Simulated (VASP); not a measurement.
# LiInPt (P-6m2) in VASP: further runs, part 2 of 2

VASP 6.6.1.

## (5) Single point, PBEsol

This run uses another cell than the first one, of 16.04 Å³/atom.

INCAR

```
SYSTEM = LiInPt
ALGO = Fast ; EDIFF = 1E-6
ENCUT = 520 ; GGA = PS
ISIF = 2 ; ISMEAR = 0
LASPH = .True. ; LCHARG = .False.
LREAL = .False. ; LWAVE = .False.
NBANDS = 20 ; NELM = 80
PREC = Accurate ; SIGMA = 0.1
```

KPOINTS

```
k-points
0
Gamma
  12 12 14
  0 0 0
```

POSCAR

```
LiInPt
1.0
    4.4079375490      0.0000000000      0.0000000000
   -2.2039687745      3.8173858958      0.0000000000
    0.0000000000      0.0000000000      2.8595941292
Li In Pt
1 1 1
Direct
    0.0000000000      0.0000000000      0.0000000000
    0.3333333333      0.6666666667      0.5000000000
    0.6666666667      0.3333333333      0.0000000000
```

Potentials or basis: VASP PAW PBE potentials, release 64 (Li_sv, In_d, Pt).

Launch:

```console
cat potpaw_PBE.64/Li_sv/POTCAR potpaw_PBE.64/In_d/POTCAR potpaw_PBE.64/Pt/POTCAR > POTCAR
mpirun -np 1 vasp_std > vasp.out
```

OUTCAR:

```text
SYSTEM = LiInPt
   EDIFF = 1E-6
   ENCUT = 520
   GGA = PS
   ISIF = 2
   ISMEAR = 0
   LASPH = .True.
   LREAL = .False.
   NELM = 80
   PREC = Accurate

 ion  position               nearest neighbor table
   1  0.000  0.000  0.000-   3 2.54   3 2.54   3 2.54   2 2.92   2 2.92   2 2.92   2 2.92   2 2.92
                             2 2.92
   2  0.333  0.667  0.500-   1 2.92   1 2.92   3 2.92   3 2.92   3 2.92   3 2.92   1 2.92   1 2.92
                             1 2.92   1 2.92   3 2.92   3 2.92
   3  0.667  0.333  0.000-   1 2.54   1 2.54   1 2.54   2 2.92   2 2.92   2 2.92   2 2.92   2 2.92
                             2 2.92
[... 746 lines left out ...]
     20      21.1728      0.00000

 [... further k-points ...]
[... 5 lines left out ...]
  --------------------------------------------------------------------------------------
  -------------------------------------------------------------------------------------
  Total       -0.5927691     -0.5927691     -0.6278200      0.0000000      0.0000000     -0.0000000
  in kB      -19.7374135    -19.7374135    -20.9045009      0.0000000      0.0000000     -0.0000000
  external PRESSURE =     -20.1264426 kB  Pullay stress =       0.0000000 kB

 VOLUME and BASIS-vectors are now :
 -----------------------------------------------------------------------------
  energy-cutoff  :      520.00
  volume of cell :       48.12
      direct lattice vectors                 reciprocal lattice vectors
     4.407937549  0.000000000  0.000000000     0.226863468  0.130979684  0.000000000
    -2.203968774  3.817385896  0.000000000     0.000000000  0.261959369  0.000000000
     0.000000000  0.000000000  2.859594129     0.000000000  0.000000000  0.349699977

 POSITION                                       TOTAL-FORCE (eV/Angst)
 -----------------------------------------------------------------------------------
      0.00000      0.00000      0.00000        -0.000000      0.000000      0.000000
     -0.00000      2.54492      1.42980         0.000000     -0.000000      0.000000
      2.20397      1.27246      0.00000         0.000000     -0.000000      0.000000
 -----------------------------------------------------------------------------------
    total drift:                               -0.000000      0.000000     -0.000000

  FREE ENERGIE OF THE ION-ELECTRON SYSTEM (eV)
  ---------------------------------------------------
  free  energy   TOTEN  =       -13.4758200030 eV

  energy  without entropy=      -13.4727476403  energy(sigma->0) =      -13.47428382
```

stdout:

```text
POSCAR found type information on POSCAR LiInPt
 POSCAR found :  3 types and       3 ions
 scaLAPACK will be used
 -----------------------------------------------------------------------------
|                                                                             |
|                                                                             |
|     You enforced a specific xc type in the INCAR file but a different       |
|     I HOPE YOU KNOW WHAT YOU ARE DOING!                                     |
|                                                                             |
 -----------------------------------------------------------------------------

 LDA part: xc-table for (Slater+PW92), standard interpolation
 POSCAR, INCAR and KPOINTS ok, starting setup
 FFT: planning ... GRIDC
 FFT: planning ... GRID_SOFT
 FFT: planning ... GRID
 WAVECAR not read
 entering main loop
WARNING in EDDRMM: call to ZHEGV failed, returncode =   8  4     18
```

Wall time 94 s (1 thread of Intel Xeon 6975P-C (Granite Rapids), shared host); peak memory 0.3 GiB.

What came out:

```
Free energy            : -13.4758 eV
Band gap on the k mesh : zero (bands 13 and 14 overlap by 4.64 eV)
```

Levels at points of the mesh, in eV from the Fermi level:
```csv
k point,band 11,band 12,band 13,band 14,band 15,band 16
"(0.00, 0.00, 0.00)",-1.58,-1.58,2.14,2.14,3.04,4.58
"(0.50, 0.00, 0.00)",-2.84,-1.74,-1.57,-1.45,3.58,10.08
"(0.00, 0.00, 0.50)",-2.84,-2.84,0.84,5.21,5.21,6.39
"(0.50, 0.00, 0.50)",-2.31,-1.52,-0.79,1.40,2.58,4.26
```

Caveat: the cutoff is under 1.25 times the usual one of these potentials, so pressure, stress and relaxed cells hold a basis-set (Pulay) error; the PAW data sets were made with another functional, which shifts forces and pressure a little; spin-orbit coupling is left out, which moves the levels of the heavy elements.

## (6) Relaxation of cell and atoms, PBEsol, target pressure 40 GPa, at which the enthalpy is minimised

This run uses another cell than the first one, of 12.75 Å³/atom.

INCAR

```
SYSTEM = LiInPt
  PREC = Accurate
  ENCUT = 600
  EDIFF = 1E-6
  ISMEAR = 0
  SIGMA = 0.1
  LREAL = .False.
  LASPH = .True.
  NELM = 100
  ALGO = Fast
  ISIF = 3
  LWAVE = .False.
  LCHARG = .False.
  GGA = PS
  IBRION = 2
  NSW = 70
  EDIFFG = -0.008
  PSTRESS = 400.0
```

KPOINTS

```
regular mesh
0
Gamma
  12 12 16
  0 0 0
```

POSCAR

```
LiInPt
1.0
    4.0612927504      0.0000000000      0.0000000000
   -2.0306463752      3.5171826941      0.0000000000
    0.0000000000      0.0000000000      2.6780388809
Li In Pt
1 1 1
Direct
    0.0000000000      0.0000000000      0.0000000000
    0.3333333333      0.6666666667      0.5000000000
    0.6666666667      0.3333333333      0.0000000000
```

Potentials or basis: VASP PAW PBE potentials, release 64 (Li_sv, In_d, Pt).

Launch:

```console
cat potpaw_PBE.64/Li_sv/POTCAR potpaw_PBE.64/In_d/POTCAR potpaw_PBE.64/Pt/POTCAR > POTCAR
mpirun -np 1 vasp_std > vasp.out
```

Wall time 3.5 min (1 thread of Intel Xeon 6975P-C (Granite Rapids), shared host); peak memory 0.3 GiB.

It converged, with:

```yaml
Free_energy: -12.5632 eV
Relaxed_volume: 12.74 Å³/atom
Relaxed_cell: a = 4.050 Å, b = 4.050 Å, c = 2.691 Å, α = 90.00°, β = 90.00°, γ = 120.00°
Space_group_after_relaxing_to_0.1_Å: P-6m2 (No. 187)
Energy_change_on_relaxing_the_run_minimises_the_enthalpy: +2.9 meV/atom
Ionic_steps: 6
Pressure_after_relaxing: 40.0 GPa
Band_gap_on_the_k_mesh: zero (bands 13 and 14 overlap by 5.99 eV)
```

The path:
```csv
step,energy change (eV),largest force (eV/Å),pressure (GPa),volume (Å³)
1,0.0000,0.0000,39.96,38.25
2,0.0035,0.0000,39.74,38.23
3,0.0020,0.0000,39.79,38.24
4,0.0019,0.0000,39.80,38.24
5,0.0228,0.0000,40.41,38.16
6,0.0087,0.0000,39.95,38.21
```

Final structure:
```
CELL_PARAMETERS angstrom
4.04955 0.00000 0.00000
-2.02477 3.50701 0.00000
0.00000 0.00000 2.69066
ATOMIC_POSITIONS crystal
Li 0.00000 0.00000 0.00000
In 0.33333 0.66667 0.50000
Pt 0.66667 0.33333 0.00000
```

Levels at points of the mesh, in eV from the Fermi level:
| k point | band 11 | band 12 | band 13 | band 14 | band 15 | band 16 |
| --- | --- | --- | --- | --- | --- | --- |
| (0.00, 0.00, 0.00) | -2.18 | -2.18 | 2.46 | 2.46 | 4.82 | 5.57 |
| (0.50, 0.00, 0.00) | -3.67 | -2.47 | -2.21 | -2.15 | 4.87 | 11.04 |
| (0.00, 0.00, 0.50) | -3.80 | -3.80 | 1.13 | 5.64 | 5.64 | 6.95 |
| (0.50, 0.00, 0.50) | -3.02 | -2.27 | -1.04 | 2.08 | 3.31 | 4.52 |

Caveat: the cutoff is under 1.25 times the usual one of these potentials, so pressure, stress and relaxed cells hold a basis-set (Pulay) error; the cell is relaxed towards a set pressure, so the run minimises the enthalpy, not the energy; the PAW data sets were made with another functional, which shifts forces and pressure a little; spin-orbit coupling is left out, which moves the levels of the heavy elements.

## (7) Overview

```csv
task,cell,k mesh,cutoff (eV),gap on the mesh (eV)
single point,"a = 4.349, b = 4.349, c = 2.833 Å, angles 90.0, 90.0, 120.0°, 3 atoms",12 × 12 × 14,520,none
single point,"a = 4.171, b = 4.171, c = 2.750 Å, angles 90.0, 90.0, 120.0°, 3 atoms",12 × 12 × 16,520,none
single point,"a = 4.377, b = 4.377, c = 2.845 Å, angles 90.0, 90.0, 120.0°, 3 atoms",12 × 12 × 14,520,none
single point,"a = 4.408, b = 4.408, c = 2.860 Å, angles 90.0, 90.0, 120.0°, 3 atoms",12 × 12 × 14,520,none
relaxation of cell and atoms,"relaxed to 40 GPa from a = 4.061, b = 4.061, c = 2.678 Å, angles 90.0, 90.0, 120.0°, 3 atoms",12 × 12 × 16,600,none
```

Alike in all rows: level PBEsol; potentials or basis VASP PAW PBE potentials, release 64 (Li_sv, In_d, Pt); no spin polarisation; smearing gaussian 0.1 eV.

Caveats: the cutoff is under 1.25 times the usual one of these potentials, so pressure, stress and relaxed cells hold a basis-set (Pulay) error; the PAW data sets were made with another functional, which shifts forces and pressure a little; spin-orbit coupling is left out, which moves the levels of the heavy elements; the cell is relaxed towards a set pressure, so the run minimises the enthalpy, not the energy (at least some runs).

Total energies depend on the potentials used, so only differences within one code and one set of settings carry meaning.
